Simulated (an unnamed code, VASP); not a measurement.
# SnTe: VASP beside the unnamed code, part 2 of 2

Wanted: the spread between two codes on one cell, functional and k mesh. The cell is taken from a series of runs on this material, whose earlier steps may have relaxed, scaled, displaced or heated it; both programs get it as it stands.

VASP 6.6.1 and the unnamed code.

So far: The structure; VASP: zone-centre phonons, PBE.

## Step 3: unnamed code: zone-centre phonons, PBE

Level of this step: the unnamed code beside VASP: Kohn-Sham DFT, plane waves, PBE (unnamed code).

The unnamed code runs on its default PAW (the set named soft_2) files.

The same cell, functional, mesh and smearing now go to the unnamed code, which takes its cutoff from its data sets.

input.yaml

```yaml
crystal:
  lattice:
    - [0.0, 3.2050552839, 3.2050552839]
    - [3.2050552839, 0.0, 3.2050552839]
    - [3.2050552839, 3.2050552839, 0.0]
  atoms:
    - { symbol: Sn, position: [0.0, 0.0, 0.0] }
    - { symbol: Te, position: [0.5, 0.5, 0.5] }
kpoints:
  mp_grid: { grid: [12, 12, 12] }
hamiltonian:
  xc: pbe
scf:
  occupations: { method: gaussian, width: 0.01 }
output:
  eigenvalues: true
phonons:
  method: dfpt
  qmesh: [4, 4, 4]
  temperatures: { t_max: 1000, t_step: 50 }
  qpath:
    path:
      - [[0.0, 0.0, 0.0], [0.5, 0.0, 0.5], [0.625, 0.25, 0.625]]
      - [[0.375, 0.375, 0.75], [0.0, 0.0, 0.0], [0.5, 0.5, 0.5], [0.5, 0.25, 0.75], [0.5, 0.0, 0.5]]
    npoints: 10
```

Run with:

```sh
$ dft run input.yaml --threads 8 --pin off --max-ram 14336MiB --backend cpu --events-out ev --progress --plain --runs-dir out
```

Numbers of over 12 decimals in the logs are rounded to 6 here.

Log:

```text
Engine: dft, aarch64-unknown-linux-gnu
Pseudopotentials: kind: paw
Pseudopotential: Sn, paw, valence charge 14, recommended cutoff 420 eV (normal), Sn.paw
Pseudopotential: Te, paw, valence charge 16, recommended cutoff 420 eV (normal), Te.paw
Functional definition: PBE
  parameter kappa = 0.804
  parameter beta = 0.066725
  exchange = pbe_x(kappa = kappa, mu = beta*pi^2/3)
  correlation = pbe_c(beta = beta)
Crystal: 2 atoms, lattice volume = 65.847 Å³
Basis set: ecut = 420 eV, 1243 PW (Γ), exchange–correlation on 64×64×64 points (8 copies of the dense FFT grid, shifted against one another)
Bands: 19, of which v1, the nominal top of the filled ones, is band 15 counted from 1 (14 counted from 0)
Symmetry: 48 space group operations
k-points: 72 of 1728
Non-local potential: Sn, projectors of the file, l = 0: 2, l = 1: 2, l = 2: 2, l = 3: 2
Non-local potential: Te, projectors of the file, l = 0: 2, l = 1: 2, l = 2: 2, l = 3: 2
PAW form: soft (Blöchl's): semilocal exchange-correlation on the pseudo side does not see the compensation charge
PAW one-centre angular grid: Sn, 590 points (default); XC on 64 Gauss nodes
PAW one-centre angular grid: Te, 590 points (default); XC on 64 Gauss nodes
Initial density: superposition of atomic densities (neutral atoms: chi_scale 0, normalization atom), corrected by the library's trained network
Initial wavefunctions: pseudopotential atomic-orbital guess
Functional: x = pbe(κ = 0.804, μ = 0.219515), c = pbe(β = 0.066725)
SCF iter   1: F=—  HF=-13004.748366 eV  |F-HF|=—  |Δ(HF+E_count)|=         —  Δρ=5.43e-4  dr2=1.34e-4  ethr=1.77e-3  ⟨swp⟩=6.6  Hψ=7322  notcnv=0
preconditioner: auto → none  [insulator: Δε(μ)=0.053 eV  Ē_g=8.428 eV  σ=0.010 eV  W_gap=1.00  n_scr=14 (ndim 8)  ℏωp=14.5 eV  f_vac=0.013  D(μ)=0.00/eV (n_scr^D=0)  ε∞_Penn≈3.9]
SCF iter   2: F=—  HF=-13004.746794 eV  |F-HF|=—  |Δ(HF+E_count)|=   1.57e-3  Δρ=4.01e-4  dr2=6.99e-5  ethr=4.46e-7  ⟨swp⟩=3.0  Hψ=3878  notcnv=0
SCF iter   3: F=—  HF=-13004.746794 eV  |F-HF|=—  |Δ(HF+E_count)|=   8.27e-7  Δρ=2.21e-4  dr2=1.65e-5  ethr=2.33e-7  ⟨swp⟩=2.5  Hψ=2359  notcnv=0
SCF iter   4: F=—  HF=-13004.746827 eV  |F-HF|=—  |Δ(HF+E_count)|=   3.37e-5  Δρ=9.49e-5  dr2=5.41e-6  ethr=5.50e-8  ⟨swp⟩=2.0  Hψ=2660  notcnv=0
SCF iter   5: F=—  HF=-13004.746822 eV  |F-HF|=—  |Δ(HF+E_count)|=   5.75e-6  Δρ=6.01e-5  dr2=2.21e-6  ethr=1.80e-8  ⟨swp⟩=2.1  Hψ=2053  notcnv=0
SCF iter   6: F=—  HF=-13004.746821 eV  |F-HF|=—  |Δ(HF+E_count)|=   2.70e-7  Δρ=2.03e-5  dr2=2.36e-7  ethr=7.35e-9  ⟨swp⟩=2.0  Hψ=2437  notcnv=0
SCF iter   7: F=—  HF=-13004.746821 eV  |F-HF|=—  |Δ(HF+E_count)|=   1.64e-7  Δρ=8.00e-6  dr2=3.73e-8  ethr=7.88e-10  ⟨swp⟩=2.9  Hψ=2905  notcnv=0
SCF iter   8: F=—  HF=-13004.746821 eV  |F-HF|=—  |Δ(HF+E_count)|=   2.86e-8  Δρ=2.57e-6  dr2=3.94e-9  ethr=1.24e-10  ⟨swp⟩=2.0  Hψ=2413  notcnv=0
SCF iter   9: F=—  HF=-13004.746821 eV  |F-HF|=—  |Δ(HF+E_count)|=   3.28e-9  Δρ=3.25e-7  dr2=6.18e-11  ethr=1.31e-11  ⟨swp⟩=2.0  Hψ=2448  notcnv=0
SCF iter  10: F=-13004.746821 eV  HF=-13004.746821 eV  |F-HF|=3.64e-12  |Δ(HF+E_count)|=  5.28e-11  Δρ=6.02e-9  dr2=2.27e-14  ethr=1.00e-12  ⟨swp⟩=6.7  Hψ=6671  notcnv=0
SCF 1 converged in 10 iterations: F = -13004.746821 eV  dr2 = 2.27e-14
  greatest PAW one-centre occupation: 0.998 electrons in one spin orbital (limit 2), on the Te atom at site 1 (counted from 0), in its partial waves of l = 2
Initial density: read from a saved state, or passed on in memory by an earlier SCF of this step, an earlier step, the calling program or the single point that the run made first
iter 1 solved again at ethr=1.65e-7 eV; its pass at ethr=3.10e-3 eV (dr2=4.96e-5 eV) is discarded
SCF iter   1: F=—  HF=-13004.746822 eV  |F-HF|=—  |Δ(HF+E_count)|=         —  Δρ=3.67e-7  dr2=1.37e-10  ethr=1.65e-7  ⟨swp⟩=3.2  Hψ=11171  notcnv=0
eigensolver tolerance schedule: the retry pair's looser diagonalisation over-reported the residual by 361657.31 of it (diagonalisation noise at an unbounded share of the residual, at the tolerance the schedule requests for it); recorded, not acted on — ethr = c·dr2/N_el stays at c = 1.0e-1
preconditioner: auto → none  [insulator: Δε(μ)=0.052 eV  Ē_g=8.426 eV  σ=0.010 eV  W_gap=1.00  n_scr=14 (ndim 8)  ℏωp=14.5 eV  f_vac=0.013  D(μ)=0.00/eV (n_scr^D=0)  ε∞_Penn≈3.9]
SCF iter   2: F=—  HF=-13004.746821 eV  |F-HF|=—  |Δ(HF+E_count)|=   8.20e-7  Δρ=3.64e-7  dr2=2.23e-10  ethr=1.00e-12  ⟨swp⟩=4.2  Hψ=3856  notcnv=0
SCF iter   3: F=—  HF=-13004.746821 eV  |F-HF|=—  |Δ(HF+E_count)|=  7.82e-11  Δρ=1.66e-7  dr2=3.00e-11  ethr=1.00e-12  ⟨swp⟩=1.5  Hψ=1432  notcnv=0
SCF iter   4: F=—  HF=-13004.746821 eV  |F-HF|=—  |Δ(HF+E_count)|=  5.46e-12  Δρ=1.05e-7  dr2=1.08e-11  ethr=1.00e-12  ⟨swp⟩=1.0  Hψ=1368  notcnv=0
[...]
Bands: 16, of which v1, the nominal top of the filled ones, is band 15 counted from 1 (14 counted from 0)
k-points: 408
Initial density: handed on by an earlier stage of this run
Initial wavefunctions: pseudopotential atomic-orbital guess (no wavefunctions were taken with the density)
Eigensolver: Dense (408 Hₖ)
SCF iter   1: F=—  HF=-13004.744586 eV  |F-HF|=—  |Δ(HF+E_count)|=         —  Δρ=6.45e-5  dr2=8.14e-7  ethr=1.00e-1
[...]
DFPT response loops at q = (0.25, -0.5, -0.25) (fractional): mixed as the last ones told, above
SCF converged after 10 iterations
Free energy (F): -13004.746821 eV
Harris-Foulkes:  -13004.746821 eV  (|F-HF|=3.64e-12)
Internal energy: -13004.746821 eV  (E = F + TS)
E sigma→0 (E₀):  -13004.746821 eV
Entropy (-TS):   -0.000000 eV (-0.000 meV/atom)
Fermi energy:    8.948525 eV
--- Per-component energies (eV) ---
  E_band       = -372.845708
  E_kinetic    = 364.912854
  E_local      = -2231.384669  (includes V_loc(G=0)·N_el)
  E_nonlocal   = -343.133473
  E_hartree    = 1383.474508
  E_xc         = -507.215123
  E_vxc        = -200.230051  (∫ρ·V_xc dr)
  E_paw        = -8795.387352  (= ΣΔE_a)
  E_vpaw       = -729.959171  (= ΣTr[D̂ρ^β])
  E_aug_tail   = -0.000205  (compensation charges beyond the density's cutoff)
  E_ewald      = -2876.013361
  E_smearing   = -0.000000  (= −TS)
  E_closure    = 0.000000  (closes the sum)
  Σ components = -13004.746821   (vs F -13004.746821, Δ=0.00e0)
--- Band table (eV; the first three rows and the last of 72) ---
  k-point 0: bands = [... 11 lower, 4.0547, 6.9221, 6.9221, 6.9221, 12.1695, 12.1695, 12.1695, 13.7927]
  k-point 1: bands = [... 11 lower, 3.7703, 6.9320, 6.9320, 7.1226, 11.8574, 11.8574, 11.8629, 13.7395]
  k-point 2: bands = [... 11 lower, 3.1138, 6.9649, 6.9649, 7.5348, 11.2023, 11.2023, 11.2132, 13.7783]
  k-point 71: bands = [... 11 lower, 1.7203, 4.4164, 4.4164, 8.1086, 9.7798, 13.5202, 13.5202, 14.8065]
--- Phonons (Γ-DFPT): 2 representative perturbations + reference (Σ response iterations 6) ---
  ASR residual: 1.288e-4 → 0.000e0 eV/Å²; symmetrization residual: 1.075e-4 eV/Å²
  ASR residual per site (eV/Å²): 9.20e-5 1.29e-4
  Γ frequencies (cm⁻¹): -43.28 -43.28 -43.28 0.00 0.00 0.00
  Unit cell's response to a homogeneous field: 3 representative field directions (Σ response iterations 15)
  ε∞ (high-frequency dielectric tensor):
       55.897076     0.000000     0.000000
        0.000000    55.897076    -0.000000
        0.000000    -0.000000    55.897076
  ε⁰ (static dielectric tensor): not given — the deck does not say what the cell's rigid motions are, and on a molecule in a box or a wire the rigid rotations would enter the sum over the modes at Γ. For a crystal or a slab, whose only rigid motions are the translations, set phonons.rigid_motions: translations.
  Born effective charges Z* (e; rows j = field, columns β = displacement):
    site 0:
         7.15659    0.00000   -0.00000
        -0.00000    7.15659   -0.00000
        -0.00000    0.00000    7.15659
    site 1:
        -7.15659   -0.00000    0.00000
         0.00000   -7.15659    0.00000
         0.00000   -0.00000   -7.15659
  Z* charge neutrality: 9.064e-4 e pre-enforcement
  solved inside a basis spanned on the 12×12×12 k-mesh, on 16×16×16 k-points transformed towards the longest dipole: ε∞ is read to err by 2.5e-1, Z* by 5.8e-2 e; Z* is corrected for what the basis lacks
  optical modes at Γ without the LO–TO term, one row a degenerate level:
      ω (cm⁻¹)  modes    IR ((D/Å)²/amu)
        -43.28      3            57.6420
  optical modes at Γ + LO–TO along q̂ = [1.0000, 0.0000, 0.0000]:
      ω (cm⁻¹)  modes    IR ((D/Å)²/amu)
        -43.28      2            38.4280
         96.23      1            19.2140
  optical modes at Γ + LO–TO along q̂ = [0.0000, 1.0000, 0.0000]:
      ω (cm⁻¹)  modes    IR ((D/Å)²/amu)
        -43.28      2            38.4280
         96.23      1            19.2140
  optical modes at Γ + LO–TO along q̂ = [0.0000, 0.0000, 1.0000]:
      ω (cm⁻¹)  modes    IR ((D/Å)²/amu)
        -43.28      2            38.4280
         96.23      1            19.2140
--- Phonons (arbitrary-q DFPT): 8 irreducible q on the 4×4×4 mesh ---
  q = [0.0000, 0.0000, 0.0000] (star 1, of the zone-centre solve; hermiticity 5.07e-4, symmetrization 2.72e-10): -43.28 -43.28 -43.28 0.00 0.00 0.00
  q = [0.0000, 0.0000, 0.2500] (star 8, 2 solved perturbations on 936 of 1728 k-point pairs; hermiticity 4.64e-5, symmetrization 4.89e-12): 44.95 44.95 63.28 87.59 87.59 125.46
  q = [0.0000, 0.0000, -0.5000] (star 4, 2 solved perturbations on 476 of 1728 k-point pairs; hermiticity 5.05e-9, symmetrization 2.60e-9): 71.38 71.38 93.37 93.37 101.61 117.38
  q = [0.0000, 0.2500, 0.2500] (star 6, 4 solved perturbations in 1608 linear systems a pass and spin channel, the states on 510 of 1728 k-point pairs; hermiticity 4.64e-5, symmetrization 1.20e-12): 27.81 27.81 52.72 52.72 82.28 100.81
  q = [0.0000, 0.2500, -0.5000] (star 24, 4 solved perturbations in 5328 linear systems a pass and spin channel, the states on 1728 of 1728 k-point pairs; hermiticity 5.59e-5, symmetrization 8.16e-9): 51.55 53.65 68.05 81.02 87.34 105.73
  q = [0.0000, 0.2500, -0.2500] (star 12, 4 solved perturbations in 2892 linear systems a pass and spin channel, the states on 936 of 1728 k-point pairs; hermiticity 4.35e-5, symmetrization 7.16e-12): 40.67 63.83 66.53 90.25 95.45 106.34
  q = [0.0000, -0.5000, -0.5000] (star 3, 4 solved perturbations in 886 linear systems a pass and spin channel, the states on 280 of 1728 k-point pairs; hermiticity 1.23e-4, symmetrization 9.52e-8): 25.69 25.69 27.86 56.51 58.22 58.22
  q = [0.2500, -0.5000, -0.2500] (star 6, 4 solved perturbations in 1544 linear systems a pass and spin channel, the states on 510 of 1728 k-point pairs; hermiticity 3.31e-5, symmetrization 1.18e-9): 40.73 40.73 65.76 65.76 83.25 92.61
  sum rule: each row above includes the acoustic sum rule's correction from the zone centre's row sums; it moved no ω² by more than (0.52 cm⁻¹)²
  mesh force constants: q→R imaginary residual 7.26e-19; ASR residual 1.288e-4 → 0.000e0 eV/Å²; symmetrization residual 2.220e-15 eV/Å²
  interpolated dispersion: 63 rows × 6 modes
  density of states and harmonic sums: on the 20×20×20 q-mesh, interpolated from the force constants of a 4×4×4 supercell (with the dipole–dipole term)
  largest difference from the sums on the solved wave vectors: F 1.80e-2 eV, S 2.48e-5 and C_V 6.81e-6 eV/K
  zero-point energy: 0.026624 eV/cell   skipped modes (ω ≤ 0): 16, of them read as no rigid motion or as one in doubt: 13 (1.438e-2 modes/cell left out, lowest -43.28 cm⁻¹)   left out of the sums: 2.46e-3 of the cell's modes: C_V's classical limit lies that fraction below 3 k_B per atom; for a crystal, a wire or a layer, F and S can be off by more, and a phonons.interpolated_qmesh denser along its periods is the remedy for the sampling
```

The job ended after 12 min (8 threads of Arm Neoverse N1, shared host; peak memory 4.9 GiB).

## Step 4: Side by side

Known differences besides the potentials themselves: VASP's run holds the zone centre alone; the data sets hold 30 valence electrons in the unnamed code (on its default PAW (the set named soft_2) files) and 20 in VASP; the cutoff is 420 eV in the unnamed code and 500 eV in VASP. Total energies have different zeros and are not compared.

Both answers:

```
                                                   quantity  unnamed  VASP  difference
optical mode 1 to 3 (imaginary, printed as negative) (cm⁻¹)   -43.3  -40.0        -3.3
```

Not compared: the dielectric constant (VASP's run gives none, or none that is converged on this mesh at a gap this small). Modes are paired by rising frequency, not by their patterns, so a pair may set unlike modes beside each other; they are those without the splitting of longitudinal modes.

## Step 5: Summary of results

```json
{
  "r.m.s. difference of the optical zone-centre modes, each program's sorted by frequency (zone-centre phonons, PBE)": "3.3 cm⁻¹"
}
```

In words: The r.m.s. difference of the optical zone-centre modes, each program's sorted by frequency is 3.3 cm⁻¹ (zone-centre phonons, PBE). The data sets hold unlike numbers of valence electrons (30 in the unnamed code and 20 in VASP), so part of the differences may come from the potentials. How closely two codes agree says nothing of how well the functional describes the real material.

[Lines on the potential files, build, host, timing and source positions are cut from VASP's logs without a mark.]

[Logs are printed without paths, hosts, clocks, repeated set-up lines and the standing remarks that a program may print on its own settings, such as how far it seeks lower states.]

[Hosts, paths, dates, database ids (printed as entryN), source tags and the programs' standing remarks are cut or masked in the printed files.]

[VASP runs that did not converge can be left out without a line of their own.]
